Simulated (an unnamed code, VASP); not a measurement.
# Cross-check of SiO2 between VASP and the unnamed code

Wanted: the spread between two codes on one cell, functional and k mesh.

Main program and level: unnamed code; plane waves, with VASP 6.6.1 beside it; single point at LDA.

## (1) Set-up

The structure is monoclinic, space group C2/c (No. 15). The conventional cell has a = 8.866 Å, b = 4.748 Å, c = 8.792 Å, α = 90.00°, β = 115.41°, γ = 90.00°. Nearest to Si lie 4 O at 1.60 to 1.62 Å. Nearest to O lie 2 Si at 1.62 Å. O has 2 Si at 1.62 Å nearest. Nearest to O lie 2 Si at 1.60 Å. Farther neighbours and most contacts between anions are not listed.

## (2) VASP: single point, LDA

A single point gives forces, pressure and levels at one fixed geometry, so differences don't come from the geometry; what else differs is listed under the comparison.

Lines of VASP's logs that name or quote its potential files are left out.

INCAR

```
SYSTEM = SiO2
PREC = Accurate
ENCUT = 520
EDIFF = 1E-07
NELM = 100
ISMEAR = 0
SIGMA = 0.01
LREAL = .FALSE.
ALGO = Normal
GGA = CA
NBANDS = 44
LORBIT = 11
LWAVE = .FALSE.
LCHARG = .FALSE.
KPAR = 4
```

POSCAR

```
SiO2
1.0
    4.4332000000     -2.3741000000      0.0000000000
    4.4332000000      2.3741000000      0.0000000000
   -3.7729553579      0.0000000000      7.9410676302
Si O
4 8
Direct
    0.9405400000      0.6840400000      0.1868700000
    0.3159600000      0.0594600000      0.3131300000
    0.0594600000      0.3159600000      0.8131300000
    0.6840400000      0.9405400000      0.6868700000
    0.0048800000      0.9951200000      0.2500000000
    0.9951200000      0.0048800000      0.7500000000
    0.8098300000      0.5663700000      0.6877000000
    0.4336300000      0.1901700000      0.8123000000
    0.1901700000      0.4336300000      0.3123000000
    0.5663700000      0.8098300000      0.1877000000
    0.5000000000      0.0000000000      0.5000000000
    0.0000000000      0.5000000000      0.0000000000
```

KPOINTS

```
Automatic mesh
0
Gamma
5 5 3
0 0 0
```

The projector-augmented-wave data sets are Si and O (PBE family, release 64).

The run is started by

```
$ mpirun -np 4 vasp_std
```

Numbers of over 12 decimals in the logs are rounded to 6 here.

Log:

```text
[banner, memory and clock lines left out]
running    4 mpi-ranks, on    1 nodes
 distrk:  each k-point on    1 cores,    4 groups
 distr:  one band on    1 cores,    1 groups

 POSCAR found type information on POSCAR SiO
 POSCAR found :  2 types and      12 ions
|                                                                             |
|               ----> ADVICE to this user running VASP <----                  |
|                                                                             |
|     You enforced a specific xc type in the INCAR file but a different       |
|     [... a line on the potential file left out ...]
|     I HOPE YOU KNOW WHAT YOU ARE DOING!                                     |
|                                                                             |

 LDA part: xc-table for (Slater(with rela. corr.)+CA(PZ))
 , standard interpolation
 POSCAR, INCAR and KPOINTS ok, starting setup
 FFT: planning ... GRIDC
 FFT: planning ... GRID_SOFT
 FFT: planning ... GRID
 WAVECAR not read
 entering main loop
       N       E                     dE             d eps       ncg     rms          rms(c)
DAV:   1     0.389250334799E+03    0.38925E+03   -0.32992E+04  2120   0.133E+03
DAV:   2    -0.856396167619E+02   -0.47489E+03   -0.45815E+03  2700   0.309E+02
DAV:   3    -0.115260331132E+03   -0.29621E+02   -0.29472E+02  2632   0.824E+01
DAV:   4    -0.115644514453E+03   -0.38418E+00   -0.38348E+00  2600   0.103E+01
DAV:   5    -0.115651171275E+03   -0.66568E-02   -0.66512E-02  2568   0.133E+00    0.270E+01
DAV:   6    -0.103718321483E+03    0.11933E+02   -0.46044E+01  2468   0.310E+01    0.127E+01
DAV:   7    -0.103528175602E+03    0.19015E+00   -0.12627E+00  2464   0.480E+00    0.474E+00
DAV:   8    -0.103417423526E+03    0.11075E+00   -0.69219E-02  2624   0.160E+00    0.180E+00
DAV:   9    -0.103399893858E+03    0.17530E-01   -0.25331E-02  2608   0.980E-01    0.248E-01
DAV:  10    -0.103400648676E+03   -0.75482E-03   -0.29371E-03  2520   0.273E-01    0.109E-01
DAV:  11    -0.103400620423E+03    0.28253E-04   -0.55184E-04  2544   0.127E-01    0.214E-02
DAV:  12    -0.103400626779E+03   -0.63555E-05   -0.29598E-05  2464   0.301E-02    0.542E-03
DAV:  13    -0.103400628789E+03   -0.20102E-05   -0.35625E-06  2536   0.109E-02    0.543E-03
DAV:  14    -0.103400629009E+03   -0.21980E-06   -0.13633E-06  2480   0.611E-03    0.253E-03
DAV:  15    -0.103400629024E+03   -0.15373E-07   -0.33110E-07  2304   0.302E-03
   1 F= -.10340063E+03 E0= -.10340063E+03  d E =-.748116E-13
```

Parts of OUTCAR (step 2):

```text
ion  position               nearest neighbor table
   1  0.941  0.684  0.187-  12 1.60  10 1.62   5 1.62   9 1.62   2 3.02   2 3.02   2 3.02
   2  0.316  0.059  0.313-  11 1.60   9 1.62   5 1.62  10 1.62   1 3.02   1 3.02   1 3.02
   3  0.059  0.316  0.813-  12 1.60   8 1.62   6 1.62   7 1.62   4 3.02   4 3.02   4 3.02
   4  0.684  0.941  0.687-  11 1.60   7 1.62   6 1.62   8 1.62   3 3.02   3 3.02   3 3.02
   5  0.005  0.995  0.250-   1 1.62   2 1.62
   6  0.995  0.005  0.750-   3 1.62   4 1.62
   7  0.810  0.566  0.688-   4 1.62   3 1.62
   8  0.434  0.190  0.812-   3 1.62   4 1.62
   9  0.190  0.434  0.312-   2 1.62   1 1.62
  10  0.566  0.810  0.188-   1 1.62   2 1.62
  11  0.500  0.000  0.500-   2 1.60   4 1.60
  12  0.000  0.500  0.000-   1 1.60   3 1.60

  LATTYP: Found a base centered monoclinic cell.
 ALAT       =     8.8664000000
 B/A-ratio  =     0.5355273843
 C/A-ratio  =     0.9915862131
 COS(beta)  =    -0.4291448120

 Subroutine GETGRP returns: Found  4 space group operations
 (whereof  2 operations were pure point group operations)

The static configuration has the point symmetry S_2 .
 The point group associated with its full space group is C_2h.

 Found     24 irreducible k-points:

   k-points           NKPTS =     24   k-points in BZ     NKDIM =     24   number of bands    NBANDS=     44

   dimension x,y,z NGX =    40 NGY =   40 NGZ =   70
   dimension x,y,z NGXF=    80 NGYF=   80 NGZF=  140

   ENCUT  =  520.0 eV  38.22 Ry    6.18 a.u.   9.35  9.35 16.35*2*pi/ulx,y,z

   NELECT =      64.0000    total number of electrons

 k-points in reciprocal lattice and weights: Automatic mesh
   0.00000000  0.00000000  0.00000000       0.013
   0.20000000  0.00000000  0.00000000       0.053
   0.40000000  0.00000000 -0.00000000       0.053
   0.20000000  0.20000000  0.00000000       0.027
   0.40000000  0.20000000 -0.00000000       0.053
  -0.40000000  0.20000000  0.00000000       0.053
  -0.20000000  0.20000000  0.00000000       0.027
   0.40000000  0.40000000 -0.00000000       0.027
  -0.40000000  0.40000000  0.00000000       0.027
[...]
-0.20000000 -0.40000000  0.33333333       0.053
  -0.20000000 -0.20000000  0.33333333       0.027

 average (electrostatic) potential at core
       1 -86.9743       2 -86.9743       3 -86.9743       4 -86.9743       5 -73.1570
       6 -73.1570       7 -73.1075       8 -73.1075       9 -73.1075      10 -73.1075
      11 -73.2341      12 -73.2341

 E-fermi :  -0.0599

 k-point     1 :       0.0000    0.0000    0.0000
  band No.  band energies     occupation
    ...
     28      -0.9062      2.00000
     29      -0.7622      2.00000
     30      -0.5558      2.00000
     31      -0.1486      2.00000
     32      -0.1387      2.00000
     33       5.4828      0.00000
     34       7.8792      0.00000
     35       8.1128      0.00000
     36       8.5281      0.00000
     37       9.5313      0.00000
    ...

 k-point     2 :       0.2000    0.0000    0.0000
  band No.  band energies     occupation
    ...
     28      -0.9432      2.00000
     29      -0.8290      2.00000
     30      -0.4919      2.00000
     31      -0.2313      2.00000
     32      -0.2005      2.00000
     33       6.1059      0.00000
     34       8.0975      0.00000
     35       8.5447      0.00000
     36       8.7224      0.00000
     37       9.3502      0.00000
    ...

 k-point     3 :       0.4000    0.0000   -0.0000
  band No.  band energies     occupation
    ...
     28      -0.8647      2.00000
     29      -0.7533      2.00000
     30      -0.5958      2.00000
     31      -0.4875      2.00000
     32      -0.3692      2.00000
     33       7.4482      0.00000
     34       8.6753      0.00000
     35       8.9025      0.00000
     36       9.0876      0.00000
     37       9.1900      0.00000
    ...

  Total       -2.3780429     -0.8896188      0.6909910      0.0000000      0.0000000      0.3793961
  in kB      -22.7931867     -8.5268640      6.6230461      0.0000000      0.0000000      3.6364552
  external PRESSURE =      -8.2323348 kB  Pullay stress =       0.0000000 kB

  energy-cutoff  :      520.00
  volume of cell :      167.16
      direct lattice vectors                 reciprocal lattice vectors
     4.433200000 -2.374100000  0.000000000     0.112785347 -0.210606124  0.053586507
     4.433200000  2.374100000  0.000000000     0.112785347  0.210606124  0.053586507
    -3.772955358  0.000000000  7.941067630     0.000000000  0.000000000  0.125927652

 POSITION                                       TOTAL-FORCE (eV/Angst)
 -----------------------------------------------------------------------------------
      6.49704     -0.60896      1.48395        -0.070017      0.096152      0.062167
      0.48289     -0.60896      2.48659         0.070017      0.096152     -0.062167
     -1.40359      0.60896      6.45712         0.070017     -0.096152     -0.062167
      4.61056      0.60896      5.45448        -0.070017     -0.096152      0.062167
      3.48996      2.35093      1.98527        -0.000000     -0.142769     -0.000000
      1.60348     -2.35093      5.95580        -0.000000      0.142769     -0.000000
      3.50631     -0.57800      5.46107         0.180986      0.022807     -0.015868
     -0.29934     -0.57800      6.45053        -0.180986      0.022807      0.015868
      1.58714      0.57800      2.48000        -0.180986     -0.022807      0.015868
      5.39279      0.57800      1.49054         0.180986     -0.022807     -0.015868
      0.33012     -1.18705      3.97053        -0.000000     -0.000000     -0.000000
      2.21660      1.18705      0.00000        -0.000000     -0.000000     -0.000000
 -----------------------------------------------------------------------------------
    total drift:                                0.000000     -0.000000      0.000000

  FREE ENERGIE OF THE ION-ELECTRON SYSTEM (eV)
  ---------------------------------------------------
  free  energy   TOTEN  =      -103.4006290241 eV

  energy  without entropy=     -103.4006290241  energy(sigma->0) =     -103.40062902

 total charge
# of ion       s       p       d       tot
------------------------------------------
    1        0.646   1.009   0.000   1.655
    2        0.646   1.009   0.000   1.655
    3        0.646   1.009   0.000   1.655
    4        0.646   1.009   0.000   1.655
    5        1.539   3.666   0.000   5.205
    6        1.539   3.666   0.000   5.205
    7        1.539   3.666   0.000   5.205
    8        1.539   3.666   0.000   5.205
    9        1.539   3.666   0.000   5.205
   10        1.539   3.666   0.000   5.205
   11        1.532   3.709   0.000   5.242
   12        1.532   3.709   0.000   5.242
--------------------------------------------------
tot         14.884  33.450   0.000  48.333

[... 3 further parts left out ...]
```

The gap is read on the k-mesh alone, so it is an upper bound where the band edges lie off the mesh. The PAW data sets were made with PBE, though LDA sets exist; this is a small mismatch.

## (3) the unnamed code: single point, LDA

The unnamed code runs on its default PAW (the set named soft_2) files.

The same cell, functional (in two slightly different forms), mesh and smearing now go to the unnamed code, which takes its cutoff from its data sets.

input.yaml

```yaml
crystal:
  lattice:
    - [4.4332, -2.3741, 0.0]
    - [4.4332, 2.3741, 0.0]
    - [-3.7729553579, 0.0, 7.9410676302]
  atoms:
    - { symbol: Si, position: [0.94054, 0.68404, 0.18687] }
    - { symbol: Si, position: [0.31596, 0.05946, 0.31313] }
    - { symbol: Si, position: [0.05946, 0.31596, 0.81313] }
    - { symbol: Si, position: [0.68404, 0.94054, 0.68687] }
    - { symbol: O, position: [0.00488, 0.99512, 0.25] }
    - { symbol: O, position: [0.99512, 0.00488, 0.75] }
    - { symbol: O, position: [0.80983, 0.56637, 0.6877] }
    - { symbol: O, position: [0.43363, 0.19017, 0.8123] }
    - { symbol: O, position: [0.19017, 0.43363, 0.3123] }
    - { symbol: O, position: [0.56637, 0.80983, 0.1877] }
    - { symbol: O, position: [0.5, 0.0, 0.5] }
    - { symbol: O, position: [0.0, 0.5, 0.0] }
hamiltonian:
  xc: lda
  pseudopotentials: { kind: paw }
kpoints:
  mp_grid: { grid: [5, 5, 3] }
scf:
  occupations: { method: gaussian, width: 0.01 }
  n_extra_bands: 7
output:
  forces: true
  stress: true
  eigenvalues: true
```

The run is started by

```
$ dft run input.yaml --threads 4 --pin off --max-ram 9216MiB --backend cpu --events-out ev --progress --plain --runs-dir out
```

Log:

```text
scf.n_extra_bands = 7 over 32 filled bands (N_el = 64.0): the run solves 39 bands
Engine: dft, aarch64-unknown-linux-gnu
Pseudopotentials: kind: paw
Pseudopotential: Si, paw, valence charge 4, recommended cutoff 420 eV (normal), Si.paw
Pseudopotential: O, paw, valence charge 6, recommended cutoff 420 eV (normal), O.paw
Functional definition: SPW92
  exchange = slater_x
  correlation = pw_c
Crystal: 12 atoms, lattice volume = 167.157 Å³
Basis set: ecut = 420 eV, 3269 PW (Γ)
Bands: 39, of which v1, the nominal top of the filled ones, is band 32 counted from 1 (31 counted from 0)
Symmetry: 4 space group operations
Space group: C2/c (ITA 15), of the structure as read, at distance tolerance 5.5e-5 Å
k-points: 24 of 75
Non-local potential: Si, projectors of the file, l = 0: 2, l = 1: 2, l = 2: 2
Non-local potential: O, projectors of the file, l = 0: 2, l = 1: 2, l = 2: 1
PAW form: soft (Blöchl's): semilocal exchange-correlation on the pseudo side does not see the compensation charge
PAW frozen core: Si, regenerated for the run's functional, and the local potential with it (the file was generated under x = pbe(κ = 0.804, μ = 0.219515), c = pbe(β = 0.066725))
PAW frozen core: O, regenerated for the run's functional, and the local potential with it (the file was generated under x = pbe(κ = 0.804, μ = 0.219515), c = pbe(β = 0.066725))
PAW one-centre angular grid: Si, 110 points (default); XC on 64 Gauss nodes
PAW one-centre angular grid: O, 110 points (default); XC on 64 Gauss nodes
Initial density: superposition of atomic densities (neutral atoms: chi_scale 0, normalization atom), corrected by the library's trained network
Initial wavefunctions: pseudopotential atomic-orbital guess
Functional: x = slater, c = lda
SCF iter   1: F=—  HF=-6890.726038 eV  |F-HF|=—  |Δ(HF+E_count)|=         —  Δρ=1.28e-2  dr2=2.46e-1  ethr=1.77e-3  ⟨swp⟩=9.0  Hψ=5208  notcnv=0
preconditioner: auto → Resta (q_TF=auto, 2.325 Å⁻¹)  ε∞=3.2  [insulator: Δε(μ)=5.418 eV  Ē_g=15.517 eV  σ=0.010 eV  W_gap=1.00  n_scr=30 (ndim 8)  ℏωp=23.0 eV  f_vac=0.203  D(μ)=0.00/eV (n_scr^D=0)  ε∞_Penn≈3.2]
SCF iter   2: F=—  HF=-6890.654781 eV  |F-HF|=—  |Δ(HF+E_count)|=   7.13e-2  Δρ=3.37e-3  dr2=6.94e-3  ethr=3.84e-4  ⟨swp⟩=2.6  Hψ=1857  notcnv=0  defer=47
SCF iter   3: F=—  HF=-6890.653061 eV  |F-HF|=—  |Δ(HF+E_count)|=   1.72e-3  Δρ=1.55e-3  dr2=2.52e-3  ethr=1.08e-5  ⟨swp⟩=3.2  Hψ=1708  notcnv=0  defer=47
SCF iter   4: F=—  HF=-6890.652381 eV  |F-HF|=—  |Δ(HF+E_count)|=   6.80e-4  Δρ=1.61e-4  dr2=6.50e-5  ethr=3.94e-6  ⟨swp⟩=3.0  Hψ=1618  notcnv=0  defer=47
SCF iter   5: F=—  HF=-6890.652494 eV  |F-HF|=—  |Δ(HF+E_count)|=   1.13e-4  Δρ=1.56e-4  dr2=3.02e-5  ethr=1.02e-7  ⟨swp⟩=2.1  Hψ=1585  notcnv=0  defer=47
SCF iter   6: F=—  HF=-6890.652488 eV  |F-HF|=—  |Δ(HF+E_count)|=   5.97e-6  Δρ=2.48e-5  dr2=1.01e-6  ethr=4.72e-8  ⟨swp⟩=2.0  Hψ=1538  notcnv=0  defer=47
SCF iter   7: F=-6890.652489 eV  HF=-6890.652489 eV  |F-HF|=5.14e-8  |Δ(HF+E_count)|=   5.40e-7  Δρ=5.68e-6  dr2=3.87e-8  ethr=1.56e-10  ⟨swp⟩=12.8  Hψ=4850  notcnv=0
SCF 1 converged in 7 iterations: F = -6890.652489 eV  dr2 = 3.87e-8
  greatest PAW one-centre occupation: 0.857 electrons in one spin orbital (limit 2), on the O atom at site 9 (counted from 0), in its partial waves of l = 0
SCF converged after 7 iterations
Free energy (F): -6890.652489 eV
Harris-Foulkes:  -6890.652489 eV  (|F-HF|=5.14e-8)
Internal energy: -6890.652489 eV  (E = F + TS)
E sigma→0 (E₀):  -6890.652489 eV
Fermi energy:    3.975314 eV
--- Per-component energies (eV) ---
  E_band       = -354.989658
  E_kinetic    = 1599.325901
  E_local      = -4348.557690  (includes V_loc(G=0)·N_el)
  E_nonlocal   = 501.281025
  E_hartree    = 1574.541750
  E_xc         = -802.172911
  E_vxc        = -938.658871  (∫ρ·V_xc dr)
  E_paw        = -3131.688559  (= ΣΔE_a)
  E_vpaw       = -317.489838  (= ΣTr[D̂ρ^β])
  E_aug_tail   = 0.021269  (compensation charges beyond the density's cutoff)
  E_ewald      = -2284.515968
  E_core_change = 1.112695  (= ΣΔE_core)
  E_smearing   = -0.000000  (= −TS)
  E_closure    = -0.000000  (closes the sum)
  Σ components = -6890.652489   (vs F -6890.652489, Δ=0.00e0)
--- Forces (eV/Å), atoms counted from 1 ---
  atom   1  Si    -0.07237140     0.07407233     0.07710117
  atom   2  Si     0.07237140     0.07407233    -0.07710117
  atom   3  Si     0.07237140    -0.07407233    -0.07710117
  atom   4  Si    -0.07237140    -0.07407233     0.07710117
  atom   5  O      0.00000000    -0.26874795     0.00000000
  atom   6  O      0.00000000     0.26874795     0.00000000
  atom   7  O      0.24947035     0.02514101     0.08611331
  atom   8  O     -0.24947035     0.02514101    -0.08611331
  atom   9  O     -0.24947035    -0.02514101    -0.08611331
  atom  10  O      0.24947035    -0.02514101     0.08611331
  atom  11  O      0.00000000    -0.00000000     0.00000000
  atom  12  O      0.00000000     0.00000000    -0.00000000
  max |Σ_I F_I| component: 2.78e-17 eV/Å
--- Stress (GPa, compression-positive) ---
       -4.034875       0.000000       0.417740
        0.000000      -2.582996       0.000000
        0.417740       0.000000      -0.980325
  P = ⅓ Tr σ = -2.5327 GPa (-25.327 kbar)
--- Band table (eV; the first three rows and the last of 24) ---
  k-point 0: bands = [... 28 lower, 0.5145, 0.7310, 1.1401, 1.1464, 6.7686, 9.1657, 9.4129, 9.8183, ... 3 higher]
  k-point 1: bands = [... 28 lower, 0.5207, 0.6789, 1.0718, 1.0932, 7.2238, 8.2746, 9.6810, 10.3273, ... 3 higher]
  k-point 2: bands = [... 28 lower, 0.4513, 0.7923, 1.0547, 1.0868, 7.3916, 9.3819, 9.8422, 10.0123, ... 3 higher]
  k-point 23: bands = [... 28 lower, 0.5545, 0.6662, 0.7671, 0.9894, 9.4798, 9.6309, 10.0397, 10.1793, ... 3 higher]
```

Run time: 4.2 s. Hardware: 4 threads of Arm Neoverse V1, shared host; peak memory 0.54 GiB.

The column dr2 measures how far the density is from self-consistency, as an energy; F and HF (Harris–Foulkes) agree once it is small.

The run ends at a pressure of -2.53 GPa, with forces up to 0.27 eV/Å.

## (4) Differences

Known differences besides the PAW data sets themselves: the two LDA forms differ slightly; the cutoff is 420 eV in the unnamed code and 520 eV in VASP; the unnamed code makes its cores anew for this functional, VASP keeps those of its PBE data sets. Total energies have different zeros and are not compared.

Compared:

```tsv
quantity	unnamed code	VASP	difference
pressure (GPa)	-2.53	-0.82	-1.71
gap on the k mesh (eV)	5.587	5.589	-0.002
```

Forces on 10 of the 12 atoms, picked by the larger force of the two programs (eV/Å; atoms numbered as in POSCAR):

```tsv
atom	unnamed code x, y, z	VASP x, y, z
Si1	-0.072, 0.074, 0.077	-0.070, 0.096, 0.062
Si2	0.072, 0.074, -0.077	0.070, 0.096, -0.062
Si3	0.072, -0.074, -0.077	0.070, -0.096, -0.062
Si4	-0.072, -0.074, 0.077	-0.070, -0.096, 0.062
O5	0.000, -0.269, 0.000	0.000, -0.143, 0.000
O6	0.000, 0.269, 0.000	0.000, 0.143, 0.000
O7	0.249, 0.025, 0.086	0.181, 0.023, -0.016
O8	-0.249, 0.025, -0.086	-0.181, 0.023, 0.016
O9	-0.249, -0.025, -0.086	-0.181, -0.023, 0.016
O10	0.249, -0.025, 0.086	0.181, -0.023, -0.016
```

The forces differ by 51 meV/Å r.m.s., which is 62.0 % of the r.m.s. force of 0.08 eV/Å (both taken over all components). The unnamed code's pressure holds a Pulay correction of 0.76 GPa; VASP's holds none.

## (5) Further runs

The difference is large enough to ask for its cause, so further runs change the set-up of one program at a time, as the table lists.

```tsv
run	r.m.s. force difference (meV/Å)
as above	51
cores kept as stored, as VASP does, whose cores stay as stored	38
The unnamed code's larger PAW set (cutoff 900 eV)	49
norm-conserving potentials (cutoff 1143 eV)	101
```

Wall times of the further runs, in the table's order: the unnamed code 3.4 s, the unnamed code 16 s and the unnamed code 16 s, on 4 threads of Arm Neoverse V1, shared host.

## (6) Results

```
r.m.s. force difference (single point, LDA) : 51 meV/Å
difference in pressure (single point, LDA)  : -1.7 GPa
```

In words: The r.m.s. force difference is 51 meV/Å (single point, LDA), beyond the 12 meV/Å picked in this series as the mark of a large difference. Also far apart in the single point, LDA pair: the difference in pressure, -1.7 GPa. For single point, LDA: no further run halves the r.m.s. force difference; only the unnamed code's side was varied. How closely two codes agree says nothing of how well the functional describes the real material.

[Lines on the potential files, build, host, timing and source positions are cut from VASP's logs without a mark.]

[Logs are printed without paths, hosts, clocks, repeated set-up lines and the standing remarks that a program may print on its own settings, such as how far it seeks lower states.]

[Hosts, paths, dates, database ids (printed as entryN), source tags and the programs' standing remarks are cut or masked in the printed files.]
